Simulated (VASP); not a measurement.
# LaAg in VASP: further runs

Runs on LaAg. Level: PBEsol. Tasks: single point.

Program: VASP 6.6.1. These are calculated values, not measurements. Logs are shortened: lines on timing, memory, paths and dates and some standing lists are left out, and cuts for length are marked.

### 1 The cell of the first run

Symmetry: Pm-3m, No. 221, cubic system. The conventional cell has a = 3.597 Å, b = 3.597 Å, c = 3.597 Å, α = 90.00°, β = 90.00°, γ = 90.00°. Within 4.1 Å of La (site symmetry m-3m) lie 8 Ag at 3.11 Å and 6 La at 3.60 Å. Ag (site symmetry m-3m) has 8 La at 3.11 Å and 6 Ag at 3.60 Å within 4.1 Å.

### 2 Single point, PBEsol

INCAR reads:

```
SYSTEM = LaAg
PREC     = Accurate       ! precision mode
ENCUT    = 500            ! plane-wave cutoff, eV
EDIFF    = 1E-6           ! SCF threshold, eV
ISMEAR   = 0              ! smearing method
SIGMA    = 0.05           ! smearing width, eV
LREAL    = .False.        ! projectors in reciprocal space
LASPH    = .True.         ! aspherical terms in the spheres
NELM     = 200            ! most SCF steps
ALGO     = Normal         ! electronic algorithm
ISIF     = 2              ! what is computed and relaxed
LWAVE    = .False.        ! write WAVECAR
LCHARG   = .False.        ! write CHGCAR
GGA      = PS             ! functional
NBANDS   = 18             ! bands
GGA_COMPAT= .False.      
LMAXMIX  = 6              ! l up to which the mixer works
```

KPOINTS reads:

```
Automatic mesh
0
Gamma
  5 5 5
  0 0 0
```

POSCAR reads:

```
LaAg
1.0
    3.5968275970      0.0000000000      0.0000000000
    0.0000000000      3.5968275970      0.0000000000
    0.0000000000      0.0000000000      3.5968275970
La Ag
1 1
Direct
    0.5000000000      0.5000000000      0.5000000000
    0.0000000000      0.0000000000      0.0000000000
```

Potentials or basis: VASP PAW PBE potentials, release 64 (La, Ag).

The run is started by

```
cat potpaw_PBE.64/La/POTCAR potpaw_PBE.64/Ag/POTCAR > POTCAR
mpirun -np 1 vasp_std > vasp.out
```

OUTCAR:

```text
SYSTEM = LaAg
   PREC = Accurate
   ENCUT = 500
   EDIFF = 1E-6
   ISMEAR = 0
   LREAL = .False.
   LASPH = .True.
   NELM = 200
   ISIF = 2
   GGA = PS

 ion  position               nearest neighbor table
   1  0.500  0.500  0.500-   2 3.11   2 3.11   2 3.11   2 3.11   2 3.11   2 3.11   2 3.11   2 3.11

   2  0.000  0.000  0.000-   1 3.11   1 3.11   1 3.11   1 3.11   1 3.11   1 3.11   1 3.11   1 3.11

  LATTYP: Found a simple cubic cell.
 ALAT       =     3.5968275970

  Lattice vectors:

 A1 = (   3.5968275970,   0.0000000000,   0.0000000000)
 A2 = (   0.0000000000,   3.5968275970,   0.0000000000)
 A3 = (   0.0000000000,   0.0000000000,   3.5968275970)

Analysis of symmetry for initial positions (statically):
=====================================================================
 Subroutine PRICEL returns:
 Original cell was already a primitive cell.

 Routine SETGRP: Setting up the symmetry group for a
 simple cubic supercell.

 Subroutine GETGRP returns: Found 48 space group operations
 (whereof 48 operations were pure point group operations)
 out of a pool of 48 trial point group operations.

The static configuration has the point symmetry O_h .

Analysis of symmetry for dynamics (positions and initial velocities):
=====================================================================
 Subroutine PRICEL returns:
 Original cell was already a primitive cell.

 Routine SETGRP: Setting up the symmetry group for a
 simple cubic supercell.

 Subroutine GETGRP returns: Found 48 space group operations
 (whereof 48 operations were pure point group operations)
 out of a pool of 48 trial point group operations.

The dynamic configuration has the point symmetry O_h .

 Subroutine INISYM returns: Found 48 space group operations
 (whereof 48 operations are pure point group operations),
 and found     1 'primitive' translations

----------------------------------------------------------------------------------------

                                     Primitive cell

  volume of cell :      46.5328

  direct lattice vectors                    reciprocal lattice vectors
     3.596827597  0.000000000  0.000000000     0.278022778  0.000000000  0.000000000
     0.000000000  3.596827597  0.000000000     0.000000000  0.278022778  0.000000000
     0.000000000  0.000000000  3.596827597     0.000000000  0.000000000  0.278022778

  length of vectors
     3.596827597  3.596827597  3.596827597     0.278022778  0.278022778  0.278022778

  position of ions in fractional coordinates (direct lattice)
     0.500000000  0.500000000  0.500000000
     0.000000000  0.000000000  0.000000000

  ion indices of the primitive-cell ions
   primitive index   ion index
                 1           1
                 2           2

----------------------------------------------------------------------------------------

 KPOINTS: Automatic mesh

Automatic generation of k-mesh.
 Grid dimensions read from file:
 generate k-points for:    5    5    5

 Generating k-lattice:

  Cartesian coordinates                     Fractional coordinates (reciprocal lattice)
     0.055604556  0.000000000  0.000000000     0.200000000  0.000000000  0.000000000
     0.000000000  0.055604556  0.000000000     0.000000000  0.200000000  0.000000000
     0.000000000  0.000000000  0.055604556     0.000000000  0.000000000  0.200000000

  Length of vectors
     0.055604556  0.055604556  0.055604556

  Shift w.r.t. Gamma in fractional coordinates (k-lattice)
     0.000000000  0.000000000  0.000000000

 Subroutine IBZKPT returns following result:
 ===========================================

 Found     10 irreducible k-points:

 Following reciprocal coordinates:
            Coordinates               Weight
  0.000000  0.000000  0.000000      1.000000
  0.200000  0.000000  0.000000      6.000000
  0.400000  0.000000  0.000000      6.000000
  0.200000  0.200000  0.000000     12.000000
  0.400000  0.200000  0.000000     24.000000
  0.400000  0.400000  0.000000     12.000000
  0.200000  0.200000  0.200000      8.000000
  0.400000  0.200000  0.200000     24.000000
  0.400000  0.400000  0.200000     24.000000
  0.400000  0.400000  0.400000      8.000000
   k-points           NKPTS =     10   k-points in BZ     NKDIM =     10   number of bands    NBANDS=     18
   number of dos      NEDOS =    301   number of ions     NIONS =      2
   total plane-waves  NPLWV =  21952
   dimension x,y,z NGX =    28 NGY =   28 NGZ =   28
   dimension x,y,z NGXF=    56 NGYF=   56 NGZF=   56
   ions per type =               1   1
   NGX,Y,Z   is equivalent  to a cutoff of  12.94, 12.94, 12.94 a.u.
   NGXF,Y,Z  is equivalent  to a cutoff of  25.88, 25.88, 25.88 a.u.
 SYSTEM =  LaAg
   PREC   = accura    normal or accurate (medium, high low for compatibility)
   ISTART =      0    job   : 0-new  1-cont  2-samecut
   ICHARG =      2    charge: 1-file 2-atom 10-const
   ISPIN  =      1    spin polarized calculation?
   LNONCOLLINEAR =      F non collinear calculations
   LSORBIT =      F    spin-orbit coupling
   LASPH  =      T    aspherical Exc in radial PAW
   ENCUT  =  500.0 eV  36.75 Ry    6.06 a.u.   6.56  6.56  6.56*2*pi/ulx,y,z
   NELM   =    200;   NELMIN=  2; NELMDL= -5     # of ELM steps
   EDIFF  = 0.1E-05   stopping-criterion for ELM
   LREAL  =      F    real-space projection
   EDIFFG = 0.1E-04   stopping-criterion for IOM
   NSW    =      0    number of steps for IOM
   IBRION =     -1    ionic relax: 0-MD 1-quasi-New 2-CG
   NFREE  =      0    steps in history (QN), initial steepest desc. (CG)
   ISIF   =      2    stress and relaxation
   ISYM   =      2    0-nonsym 1-usesym 2-fastsym
   POTIM  = 0.5000    time-step for ionic-motion
   TEBEG  =    0.0;   TEEND  =   0.0 temperature during run
   PSTRESS=    0.0 pullay stress
   NELECT =      22.0000    total number of electrons
   NUPDOWN=      -1.0000    fix difference up-down
   EMIN   =  10.00;   EMAX   =-10.00  energy-range for DOS
   EFERMI =   0.00;   METHOD = LEGACY
   ISMEAR =     0;   SIGMA  =   0.05  broadening in eV -4-tet -1-fermi 0-gaus
   EFERMI_NEDOS =   21; number of points for ismear=-14 and -15
   IALGO  =     38    algorithm
   IMIX   =      4    mixing-type and parameters
     AMIX     =   0.40;   BMIX     =  1.00
     AMIX_MAG =   1.60;   BMIX_MAG =  1.00
  volume/ion in A,a.u.               =      23.27       157.01
  Fermi-wavevector in a.u.,A,eV,Ry     =   1.275350  2.410062 22.130121  1.626518
  Thomas-Fermi vector in A             =   2.408067
   LORBIT       =      0    0 simple, 1 ext, 2 COOP (PROOUT), +10 PAW based schemes
   GGA     = PS    functional components
   LHFCALC =     F    Hartree Fock is set to
   AEXX    =    0.0000 exact exchange contribution
   IVDW    =     0    specifies the selected vdW correction
   LEPSILON=     F    determine dielectric tensor
   LRPA    =     F    only Hartree local field effects (RPA)
 non-spin polarized calculation
 Gauss-broadening in eV      SIGMA  =   0.05
  energy-cutoff  :      500.00
  volume of cell :       46.53
 maximum number of plane-waves:      1213
 NGX is ok and might be reduce to    28
   NGX = 13   NGY = 13   NGZ = 13

 number of electron      21.9999999 magnetization

 Free energy of the ion-electron system (eV)
  ---------------------------------------------------
  ext. energy  EPLUGINS =         0.00000000
  ---------------------------------------------------
  free energy    TOTEN  =        -8.90900341 eV

  energy without entropy =       -8.90593889  energy(sigma->0) =       -8.90747115

 E-fermi :   9.8407     XC(G=0): -11.3084

 val. band max:        9.7872925405   @ k =   0.4000   0.4000   0.2000
 cond. band min:       9.8472298928   @ k =   0.2000   0.0000   0.0000
 fundamental gap:      0.0599373522
 Fermi energy:         9.8407486984

 k-point     1 :       0.0000    0.0000    0.0000
  band No.  band energies     occupation
      1     -22.9275      2.00000
      2      -6.1730      2.00000
      3      -6.1730      2.00000
      4      -6.1730      2.00000
      5       3.8669      2.00000
      6       3.8669      2.00000
[... 10 lines left out ...]
     17      11.9134      0.00000
     18      11.9134      0.00000

 k-point     2 :       0.2000    0.0000    0.0000
  band No.  band energies     occupation
      1     -22.8876      2.00000
      2      -6.6398      2.00000
      3      -6.1451      2.00000
      4      -6.1451      2.00000
      5       3.9747      2.00000
      6       4.2044      2.00000
[... 10 lines left out ...]
     17      11.9938      0.00000
     18      11.9980      0.00000

 k-point     3 :       0.4000    0.0000    0.0000
  band No.  band energies     occupation
      1     -22.8219      2.00000
      2      -7.3010      2.00000
      3      -6.0997      2.00000
      4      -6.0997      2.00000
      5       4.1642      2.00000
      6       4.7499      2.00000
[... 10 lines left out ...]
     17      12.1172      0.00000
     18      12.1172      0.00000

 k-point     4 :       0.2000    0.2000    0.0000
  band No.  band energies     occupation
      1     -22.8492      2.00000
      2      -6.6305      2.00000
      3      -6.5422      2.00000
      4      -6.1094      2.00000
      5       4.1287      2.00000
      6       4.3953      2.00000
[... 10 lines left out ...]
     17      12.0518      0.00000
     18      12.1064      0.00000

 k-point     5 :       0.4000    0.2000    0.0000
  band No.  band energies     occupation
      1     -22.7858      2.00000
      2      -7.2195      2.00000
      3      -6.4978      2.00000
      4      -6.0508      2.00000
      5       4.2160      2.00000
      6       4.4944      2.00000
[... 10 lines left out ...]
     17      12.1810      0.00000
     18      12.3564      0.00000

 k-point     6 :       0.4000    0.4000    0.0000
  band No.  band energies     occupation
      1     -22.7264      2.00000
      2      -7.0949      2.00000
      3      -7.0650      2.00000
      4      -5.9696      2.00000
      5       4.0426      2.00000
      6       4.2078      2.00000
[... 10 lines left out ...]
     17      12.3321      0.00000
     18      12.4274      0.00000

 k-point     7 :       0.2000    0.2000    0.2000
  band No.  band energies     occupation
      1     -22.8116      2.00000
      2      -6.5905      2.00000
      3      -6.5091      2.00000
      4      -6.5091      2.00000
      5       4.3913      2.00000
      6       4.3913      2.00000
[... 10 lines left out ...]
     17      12.2332      0.00000
     18      12.2371      0.00000

 k-point     8 :       0.4000    0.2000    0.2000
  band No.  band energies     occupation
      1     -22.7496      2.00000
      2      -7.1518      2.00000
      3      -6.4548      2.00000
      4      -6.4511      2.00000
      5       4.3747      2.00000
      6       4.4180      2.00000
[... 10 lines left out ...]
     17      12.1666      0.00000
     18      12.2711      0.00000

 k-point     9 :       0.4000    0.4000    0.2000
  band No.  band energies     occupation
      1     -22.6900      2.00000
      2      -7.0475      2.00000
      3      -7.0292      2.00000
      4      -6.3781      2.00000
      5       4.3101      2.00000
      6       4.3982      2.00000
[... 10 lines left out ...]
     17      12.2654      0.00000
     18      12.3503      0.00000

 k-point    10 :       0.4000    0.4000    0.4000
  band No.  band energies     occupation
      1     -22.6299      2.00000
      2      -6.9703      2.00000
      3      -6.9703      2.00000
      4      -6.9688      2.00000
      5       4.5110      2.00000
      6       4.7224      2.00000
[... 10 lines left out ...]
     17      12.2918      0.00000
     18      12.3426      0.00000

------------------------ aborting loop because EDIFF is reached ----------------------------------------

  FORCE on cell =-STRESS in cart. coord.  units (eV):
  Direction    XX          YY          ZZ          XY          YZ          ZX
  --------------------------------------------------------------------------------------
  -------------------------------------------------------------------------------------
  Total        2.8877264      2.8877264      2.8877264     -0.0000000      0.0000000      0.0000000
  in kB       99.4277826     99.4277826     99.4277826     -0.0000000      0.0000000      0.0000000
  external PRESSURE =      99.4277826 kB  Pullay stress =       0.0000000 kB

 VOLUME and BASIS-vectors are now :
 -----------------------------------------------------------------------------
  energy-cutoff  :      500.00
  volume of cell :       46.53
      direct lattice vectors                 reciprocal lattice vectors
     3.596827597  0.000000000  0.000000000     0.278022778  0.000000000  0.000000000
     0.000000000  3.596827597  0.000000000     0.000000000  0.278022778  0.000000000
     0.000000000  0.000000000  3.596827597     0.000000000  0.000000000  0.278022778

 POSITION                                       TOTAL-FORCE (eV/Angst)
 -----------------------------------------------------------------------------------
      1.79841      1.79841      1.79841         0.000000      0.000000      0.000000
      0.00000      0.00000      0.00000         0.000000      0.000000      0.000000
 -----------------------------------------------------------------------------------
    total drift:                               -0.000000      0.000000      0.000000

  FREE ENERGIE OF THE ION-ELECTRON SYSTEM (eV)
  ---------------------------------------------------
  free  energy   TOTEN  =        -8.9090034133 eV

  energy  without entropy=       -8.9059388875  energy(sigma->0) =       -8.90747115
```

Wall time 15 s (1 thread of Intel Xeon Platinum 8559C (Emerald Rapids), shared host); peak memory 0.16 GiB.

What came out:

* Free energy: -8.9090 eV
* Pressure: 9.9 GPa
* Band gap on the k mesh: zero (band 11 reaches 10.59 eV, above the bottom of band 12 at 8.29 eV)

Caveat: the PAW data sets were made with another functional, which shifts forces and pressure a little; spin-orbit coupling is left out, which moves the levels of the heavy elements.

### 3 Single point, PBEsol

This run uses another cell than the first one, of 26.42 Å³/atom, 1.135 times its volume.

INCAR reads:

```
SYSTEM = LaAg
PREC = Accurate
ENCUT = 500
EDIFF = 1E-6
ISMEAR = 0
SIGMA = 0.05
LREAL = .False.
LASPH = .True.
NELM = 200
ALGO = Normal
ISIF = 2
LWAVE = .False.
LCHARG = .False.
GGA = PS
NBANDS = 18
GGA_COMPAT = .False.
LMAXMIX = 6
```

KPOINTS is that of step 2.

POSCAR reads:

```
LaAg
1.0
    3.7523129215      0.0000000000      0.0000000000
    0.0000000000      3.7523129215      0.0000000000
    0.0000000000      0.0000000000      3.7523129215
La Ag
1 1
Direct
    0.5000000000      0.5000000000      0.5000000000
    0.0000000000      0.0000000000      0.0000000000
```

Potentials or basis: VASP PAW PBE potentials, release 64 (La, Ag).

The run is started by

```
cat potpaw_PBE.64/La/POTCAR potpaw_PBE.64/Ag/POTCAR > POTCAR
mpirun -np 1 vasp_std > vasp.out
```

OUTCAR:

```text
SYSTEM = LaAg
   PREC = Accurate
   ENCUT = 500
   EDIFF = 1E-6
   ISMEAR = 0
   LREAL = .False.
   LASPH = .True.
   NELM = 200
   ISIF = 2
   GGA = PS

 ion  position               nearest neighbor table
   1  0.500  0.500  0.500-   2 3.25   2 3.25   2 3.25   2 3.25   2 3.25   2 3.25   2 3.25   2 3.25

   2  0.000  0.000  0.000-   1 3.25   1 3.25   1 3.25   1 3.25   1 3.25   1 3.25   1 3.25   1 3.25

  LATTYP: Found a simple cubic cell.
 ALAT       =     3.7523129215

  Lattice vectors:

 A1 = (   3.7523129215,   0.0000000000,   0.0000000000)
 A2 = (   0.0000000000,   3.7523129215,   0.0000000000)
 A3 = (   0.0000000000,   0.0000000000,   3.7523129215)

Analysis of symmetry for initial positions (statically):
=====================================================================
 Subroutine PRICEL returns:
 Original cell was already a primitive cell.

 Routine SETGRP: Setting up the symmetry group for a
 simple cubic supercell.

 Subroutine GETGRP returns: Found 48 space group operations
 (whereof 48 operations were pure point group operations)
 out of a pool of 48 trial point group operations.

The static configuration has the point symmetry O_h .
[... 144 lines left out ...]

  energy without entropy =       -9.07883354  energy(sigma->0) =       -9.08128624

 E-fermi :   8.3346     XC(G=0): -10.6831

 val. band max:        8.2898578774   @ k =   0.4000   0.4000   0.2000
 cond. band min:       8.3554114119   @ k =   0.4000   0.4000   0.0000
 fundamental gap:      0.0655535344
 Fermi energy:         8.3345706813

 k-point     1 :       0.0000    0.0000    0.0000
  band No.  band energies     occupation
      1     -24.6557      2.00000
      2      -7.9971      2.00000
      3      -7.9971      2.00000
      4      -7.9971      2.00000
      5       2.9614      2.00000
      6       2.9614      2.00000
[... 187 lines left out ...]
      5       3.3969      2.00000
      6       3.5399      2.00000
[... 10 lines left out ...]
     17      10.3859      0.00000
     18      10.4255      0.00000

------------------------ aborting loop because EDIFF is reached ----------------------------------------

  FORCE on cell =-STRESS in cart. coord.  units (eV):
  Direction    XX          YY          ZZ          XY          YZ          ZX
  --------------------------------------------------------------------------------------
  -------------------------------------------------------------------------------------
  Total       -0.0069096     -0.0069096     -0.0069096      0.0000000      0.0000000     -0.0000000
  in kB       -0.2095410     -0.2095410     -0.2095410      0.0000000      0.0000000     -0.0000000
  external PRESSURE =      -0.2095410 kB  Pullay stress =       0.0000000 kB

 VOLUME and BASIS-vectors are now :
 -----------------------------------------------------------------------------
  energy-cutoff  :      500.00
  volume of cell :       52.83
      direct lattice vectors                 reciprocal lattice vectors
     3.752312922  0.000000000  0.000000000     0.266502294  0.000000000  0.000000000
     0.000000000  3.752312922  0.000000000     0.000000000  0.266502294  0.000000000
     0.000000000  0.000000000  3.752312922     0.000000000  0.000000000  0.266502294

 POSITION                                       TOTAL-FORCE (eV/Angst)
 -----------------------------------------------------------------------------------
      1.87616      1.87616      1.87616         0.000000      0.000000      0.000000
      0.00000      0.00000      0.00000         0.000000      0.000000      0.000000
 -----------------------------------------------------------------------------------
    total drift:                               -0.000000      0.000000      0.000000

  FREE ENERGIE OF THE ION-ELECTRON SYSTEM (eV)
  ---------------------------------------------------
  free  energy   TOTEN  =        -9.0837389292 eV

  energy  without entropy=       -9.0788335410  energy(sigma->0) =       -9.08128624
```

Wall time 15 s (1 thread of Intel Xeon Platinum 8559C (Emerald Rapids), shared host); peak memory 0.16 GiB.

Results:

- Free energy: -9.0837 eV
- Pressure: 0.0 GPa
- Band gap on the k mesh: zero (band 11 reaches 8.95 eV, above the bottom of band 12 at 7.07 eV)

Caveat: the PAW data sets were made with another functional, which shifts forces and pressure a little; spin-orbit coupling is left out, which moves the levels of the heavy elements.

[end of part 1 of 2]
